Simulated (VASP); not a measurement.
# TiRh (P4/mmm) in VASP: single point with r2SCAN

Aim: the single point of TiRh with r2SCAN.

Everything below comes from runs of VASP 6.6.1. Logs are shortened: lines on timing, memory, paths and dates and some standing lists are left out, and cuts for length are marked.

### 1 The cell of the first run

Symmetry: P4/mmm, No. 123, tetragonal system. Conventional cell: a = 3.273 Å, b = 3.273 Å, c = 3.384 Å, α = 90.00°, β = 90.00°, γ = 90.00°. Ti (site symmetry 4/mmm) has 8 Rh at 2.87 Å and 6 Ti at 3.27 to 3.38 Å within 3.8 Å. Within 3.8 Å of Rh (site symmetry 4/mmm) lie 8 Ti at 2.87 Å and 6 Rh at 3.27 to 3.38 Å.

### 2 Single point, r2SCAN (normal strain along x +0.1100, normal strain along y +0.1100)

POSCAR reads:

```
TiRh
1.0
    3.2733514963      0.0000000000      0.0000000000
    0.0000000000      3.2733514963      0.0000000000
    0.0000000000      0.0000000000      3.3842943333
Ti Rh
1 1
Direct
    0.5000000000      0.5000000000      0.5000000000
    0.0000000000      0.0000000000      0.0000000000
```

INCAR.step1 reads:

```
  PREC = Accurate
  ENCUT = 550
  ISMEAR = 1
  SIGMA = 0.2
  LREAL = False
  LASPH = True
  NELM = 120
  NBANDS = 20
  GGA = PE
  ALGO = Normal
  EDIFF = 1E-5
  LWAVE = True
  LCHARG = False
  GGA_COMPAT = False
```

INCAR.step2 reads:

```
  PREC = Accurate
  ENCUT = 550
  EDIFF = 1E-6
  ISMEAR = 1
  SIGMA = 0.2
  LREAL = False
  LASPH = True
  NELM = 120
  ALGO = Normal
  ISIF = 2
  LWAVE = False
  LCHARG = True
  METAGGA = R2SCAN
  LMIXTAU = True
  LELF = True
  LVHAR = True
  NBANDS = 20
  ISTART = 1
  GGA_COMPAT = False
```

KPOINTS reads:

```
Automatic mesh
0
Gamma
  16 16 14
```

Potentials or basis: VASP PAW PBE potentials, release 64 (Ti_sv, Rh_pv).

Run with:

```bash
$ cat potpaw_PBE.64/Ti_sv/POTCAR potpaw_PBE.64/Rh_pv/POTCAR > POTCAR
$ cp INCAR.step1 INCAR
$ mpirun -np 1 vasp_std > vasp.out
$ cp INCAR.step2 INCAR
$ mpirun -np 1 vasp_std > vasp.out
```

OUTCAR:

```text
PREC = Accurate
   ENCUT = 550
   EDIFF = 1E-6
   ISMEAR = 1
   LREAL = False
   LASPH = True
   NELM = 120
   ISIF = 2
   METAGGA = R2SCAN
   ISTART = 1

 ion  position               nearest neighbor table
   1  0.500  0.500  0.500-   2 2.87   2 2.87   2 2.87   2 2.87   2 2.87   2 2.87   2 2.87   2 2.87

   2  0.000  0.000  0.000-   1 2.87   1 2.87   1 2.87   1 2.87   1 2.87   1 2.87   1 2.87   1 2.87

  LATTYP: Found a simple tetragonal cell.
 ALAT       =     3.2733514963
 C/A-ratio  =     1.0338927357

  Lattice vectors:

 A1 = (   3.2733514963,   0.0000000000,   0.0000000000)
 A2 = (   0.0000000000,   3.2733514963,   0.0000000000)
 A3 = (   0.0000000000,   0.0000000000,   3.3842943333)

Analysis of symmetry for initial positions (statically):
=====================================================================
 Subroutine PRICEL returns:
 Original cell was already a primitive cell.

 Routine SETGRP: Setting up the symmetry group for a
 simple tetragonal supercell.

 Subroutine GETGRP returns: Found 16 space group operations
 (whereof 16 operations were pure point group operations)
 out of a pool of 16 trial point group operations.

The static configuration has the point symmetry D_4h.

Analysis of symmetry for dynamics (positions and initial velocities):
=====================================================================
 Subroutine PRICEL returns:
 Original cell was already a primitive cell.

 Routine SETGRP: Setting up the symmetry group for a
 simple tetragonal supercell.

 Subroutine GETGRP returns: Found 16 space group operations
 (whereof 16 operations were pure point group operations)
 out of a pool of 16 trial point group operations.

The dynamic configuration has the point symmetry D_4h.

 Subroutine INISYM returns: Found 16 space group operations
 (whereof 16 operations are pure point group operations),
 and found     1 'primitive' translations

----------------------------------------------------------------------------------------

                                     Primitive cell

  volume of cell :      36.2621

  direct lattice vectors                    reciprocal lattice vectors
     3.273351496  0.000000000  0.000000000     0.305497287  0.000000000  0.000000000
     0.000000000  3.273351496  0.000000000     0.000000000  0.305497287  0.000000000
     0.000000000  0.000000000  3.384294333     0.000000000  0.000000000  0.295482574

  length of vectors
     3.273351496  3.273351496  3.384294333     0.305497287  0.305497287  0.295482574

  position of ions in fractional coordinates (direct lattice)
     0.500000000  0.500000000  0.500000000
     0.000000000  0.000000000  0.000000000

  ion indices of the primitive-cell ions
   primitive index   ion index
                 1           1
                 2           2

----------------------------------------------------------------------------------------

 KPOINTS: Automatic mesh

Automatic generation of k-mesh.
 Grid dimensions read from file:
 generate k-points for:   16   16   14

 Generating k-lattice:

  Cartesian coordinates                     Fractional coordinates (reciprocal lattice)
     0.019093580  0.000000000  0.000000000     0.062500000  0.000000000  0.000000000
     0.000000000  0.019093580  0.000000000     0.000000000  0.062500000  0.000000000
     0.000000000  0.000000000  0.021105898     0.000000000  0.000000000  0.071428571

  Length of vectors
     0.019093580  0.019093580  0.021105898

  Shift w.r.t. Gamma in fractional coordinates (k-lattice)
     0.000000000  0.000000000  0.000000000

 Subroutine IBZKPT returns following result:
 ===========================================

 Found    360 irreducible k-points:

 Following reciprocal coordinates:
            Coordinates               Weight
  0.000000  0.000000  0.000000      1.000000
  0.062500  0.000000  0.000000      4.000000
  0.125000  0.000000  0.000000      4.000000
  0.187500  0.000000  0.000000      4.000000
  0.250000  0.000000  0.000000      4.000000
  0.312500  0.000000  0.000000      4.000000
[... 16 lines left out ...]
  0.437500  0.125000  0.000000      8.000000
  0.500000  0.125000  0.000000      4.000000
 [... further k-points ...]
   k-points           NKPTS =    360   k-points in BZ     NKDIM =    360   number of bands    NBANDS=     20
   number of dos      NEDOS =    301   number of ions     NIONS =      2
   total plane-waves  NPLWV =  21952
   dimension x,y,z NGX =    28 NGY =   28 NGZ =   28
   dimension x,y,z NGXF=    56 NGYF=   56 NGZF=   56
   ions per type =               1   1
   NGX,Y,Z   is equivalent  to a cutoff of  14.22, 14.22, 13.75 a.u.
   NGXF,Y,Z  is equivalent  to a cutoff of  28.44, 28.44, 27.51 a.u.
 SYSTEM =  unknown system
   PREC   = accura    normal or accurate (medium, high low for compatibility)
   ISTART =      1    job   : 0-new  1-cont  2-samecut
   ICHARG =      0    charge: 1-file 2-atom 10-const
   ISPIN  =      1    spin polarized calculation?
   LNONCOLLINEAR =      F non collinear calculations
   LSORBIT =      F    spin-orbit coupling
   LASPH  =      T    aspherical Exc in radial PAW
   ENCUT  =  550.0 eV  40.42 Ry    6.36 a.u.   6.26  6.26  6.47*2*pi/ulx,y,z
   NELM   =    120;   NELMIN=  2; NELMDL=  0     # of ELM steps
   EDIFF  = 0.1E-05   stopping-criterion for ELM
   LREAL  =      F    real-space projection
   EDIFFG = 0.1E-04   stopping-criterion for IOM
   NSW    =      0    number of steps for IOM
   IBRION =     -1    ionic relax: 0-MD 1-quasi-New 2-CG
   NFREE  =      0    steps in history (QN), initial steepest desc. (CG)
   ISIF   =      2    stress and relaxation
   ISYM   =      2    0-nonsym 1-usesym 2-fastsym
   POTIM  = 0.5000    time-step for ionic-motion
   TEBEG  =    0.0;   TEEND  =   0.0 temperature during run
   PSTRESS=    0.0 pullay stress
   NELECT =      27.0000    total number of electrons
   NUPDOWN=      -1.0000    fix difference up-down
   EMIN   =  10.00;   EMAX   =-10.00  energy-range for DOS
   EFERMI =   0.00;   METHOD = LEGACY
   ISMEAR =     1;   SIGMA  =   0.20  broadening in eV -4-tet -1-fermi 0-gaus
   EFERMI_NEDOS =   21; number of points for ismear=-14 and -15
   IALGO  =     38    algorithm
   IMIX   =      4    mixing-type and parameters
     AMIX     =   0.40;   BMIX     =  1.00
     AMIX_MAG =   1.60;   BMIX_MAG =  1.00
  volume/ion in A,a.u.               =      18.13       122.35
  Fermi-wavevector in a.u.,A,eV,Ry     =   1.483810  2.803994 29.955838  2.201692
  Thomas-Fermi vector in A             =   2.597425
   LORBIT       =      0    0 simple, 1 ext, 2 COOP (PROOUT), +10 PAW based schemes
   METAGGA = R2SCAN    functional components
   LHFCALC =     F    Hartree Fock is set to
   AEXX    =    0.0000 exact exchange contribution
   IVDW    =     0    specifies the selected vdW correction
   LEPSILON=     F    determine dielectric tensor
   LRPA    =     F    only Hartree local field effects (RPA)
 non-spin polarized calculation
 Methfessel and Paxton  Order N= 1 SIGMA  =   0.20
  energy-cutoff  :      550.00
  volume of cell :       36.26
 maximum number of plane-waves:      1081
 NGX is ok and might be reduce to    28
   NGX = 13   NGY = 13   NGZ = 13

 number of electron      27.0000000 magnetization

 Free energy of the ion-electron system (eV)
  ---------------------------------------------------
  ext. energy  EPLUGINS =         0.00000000
  ---------------------------------------------------
  free energy    TOTEN  =       -37.99810957 eV

  energy without entropy =      -37.99710817  energy(sigma->0) =      -37.99777577

 E-fermi :   8.2121     XC(G=0): -12.7866

 val. band max:        8.2105939454   @ k =   0.4375   0.0000   0.1429
 cond. band min:       8.2122009582   @ k =   0.5000   0.1875   0.0714
 fundamental gap:      0.0016070127
 Fermi energy:         8.2120993281

 k-point     1 :       0.0000    0.0000    0.0000
  band No.  band energies     occupation
      1     -52.1908      2.00000
      2     -39.5959      2.00000
      3     -39.5959      2.00000
      4     -39.5827      2.00000
      5     -27.2868      2.00000
      6     -27.2749      2.00000
[... 12 lines left out ...]
     19      15.3523      0.00000
     20      16.3326      0.00000

 k-point     2 :       0.0625    0.0000    0.0000
  band No.  band energies     occupation
      1     -52.1905      2.00000
      2     -39.5978      2.00000
      3     -39.5957      2.00000
      4     -39.5825      2.00000
      5     -27.2866      2.00000
      6     -27.2793      2.00000
[... 12 lines left out ...]
     19      15.5391      0.00000
     20      15.9746      0.00000

 k-point     3 :       0.1250    0.0000    0.0000
  band No.  band energies     occupation
      1     -52.1896      2.00000
      2     -39.6031      2.00000
      3     -39.5951      2.00000
      4     -39.5820      2.00000
      5     -27.2919      2.00000
      6     -27.2860      2.00000
[... 12 lines left out ...]
     19      15.0963      0.00000
     20      16.0559      0.00000

 k-point     4 :       0.1875    0.0000    0.0000
  band No.  band energies     occupation
      1     -52.1882      2.00000
      2     -39.6111      2.00000
      3     -39.5943      2.00000
      4     -39.5811      2.00000
      5     -27.3106      2.00000
      6     -27.2852      2.00000
[... 12 lines left out ...]
     19      14.0065      0.00000
     20      16.8151      0.00000

 k-point     5 :       0.2500    0.0000    0.0000
  band No.  band energies     occupation
      1     -52.1865      2.00000
      2     -39.6204      2.00000
      3     -39.5934      2.00000
      4     -39.5801      2.00000
      5     -27.3326      2.00000
      6     -27.2841      2.00000
[... 12 lines left out ...]
     19      12.9090      0.00000
     20      17.7403      0.00000
[... 353 lines left out ...]
      6     -27.2864      2.00000
[... 12 lines left out ...]
     19      12.2553      0.00000
     20      17.9078      0.00000

 k-point    22 :       0.3750    0.1250    0.0000
  band No.  band energies     occupation
      1     -52.1821      2.00000
      2     -39.6374      2.00000
      3     -39.5993      2.00000
      4     -39.5775      2.00000
      5     -27.3705      2.00000
      6     -27.2852      2.00000
[... 12 lines left out ...]
     19      11.4346     -0.00000
     20      18.7387      0.00000

 k-point    23 :       0.4375    0.1250    0.0000
  band No.  band energies     occupation
      1     -52.1811      2.00000
      2     -39.6428      2.00000
      3     -39.5988      2.00000
      4     -39.5770      2.00000
      5     -27.3826      2.00000
      6     -27.2843      2.00000
[... 12 lines left out ...]
     19      10.9453     -0.00000
     20      19.5507      0.00000

 k-point    24 :       0.5000    0.1250    0.0000
  band No.  band energies     occupation
      1     -52.1808      2.00000
      2     -39.6447      2.00000
      3     -39.5986      2.00000
      4     -39.5768      2.00000
      5     -27.3869      2.00000
      6     -27.2840      2.00000
[... 12 lines left out ...]
     19      10.7949     -0.00000
     20      20.1145      0.00000

 [... further k-points ...]

------------------------ aborting loop because EDIFF is reached ----------------------------------------

  FORCE on cell =-STRESS in cart. coord.  units (eV):
  Direction    XX          YY          ZZ          XY          YZ          ZX
  --------------------------------------------------------------------------------------
  -------------------------------------------------------------------------------------
  Total       -6.0436687     -6.0436687     -5.7313763      0.0000000      0.0000000     -0.0000000
  in kB     -267.0286259   -267.0286259   -253.2305480      0.0000000      0.0000000     -0.0000000
  external PRESSURE =    -262.4292666 kB  Pullay stress =       0.0000000 kB

 VOLUME and BASIS-vectors are now :
 -----------------------------------------------------------------------------
  energy-cutoff  :      550.00
  volume of cell :       36.26
      direct lattice vectors                 reciprocal lattice vectors
     3.273351496  0.000000000  0.000000000     0.305497287  0.000000000  0.000000000
     0.000000000  3.273351496  0.000000000     0.000000000  0.305497287  0.000000000
     0.000000000  0.000000000  3.384294333     0.000000000  0.000000000  0.295482574

 POSITION                                       TOTAL-FORCE (eV/Angst)
 -----------------------------------------------------------------------------------
      1.63668      1.63668      1.69215         0.000000      0.000000      0.000000
      0.00000      0.00000      0.00000         0.000000      0.000000      0.000000
 -----------------------------------------------------------------------------------
    total drift:                                0.000000      0.000000      0.000000

  FREE ENERGIE OF THE ION-ELECTRON SYSTEM (eV)
  ---------------------------------------------------
  free  energy   TOTEN  =       -37.9981095744 eV

  energy  without entropy=      -37.9971081658  energy(sigma->0) =      -37.99777577
```

Run time: 16 min. Hardware: 1 thread of AMD EPYC 9755, shared host; peak memory 0.36 GiB.

Results:

```
Free energy            : -37.9981 eV
Pressure               : -26.2 GPa
Band gap on the k mesh : zero (an odd number of electrons rules out a gap without spin polarisation)
```

Caveat: the cell differs from its parent crystal (normal strain along x +0.1100, normal strain along y +0.1100); the cell stands under tension; the PAW data sets were made with another functional, which shifts forces and pressure a little.
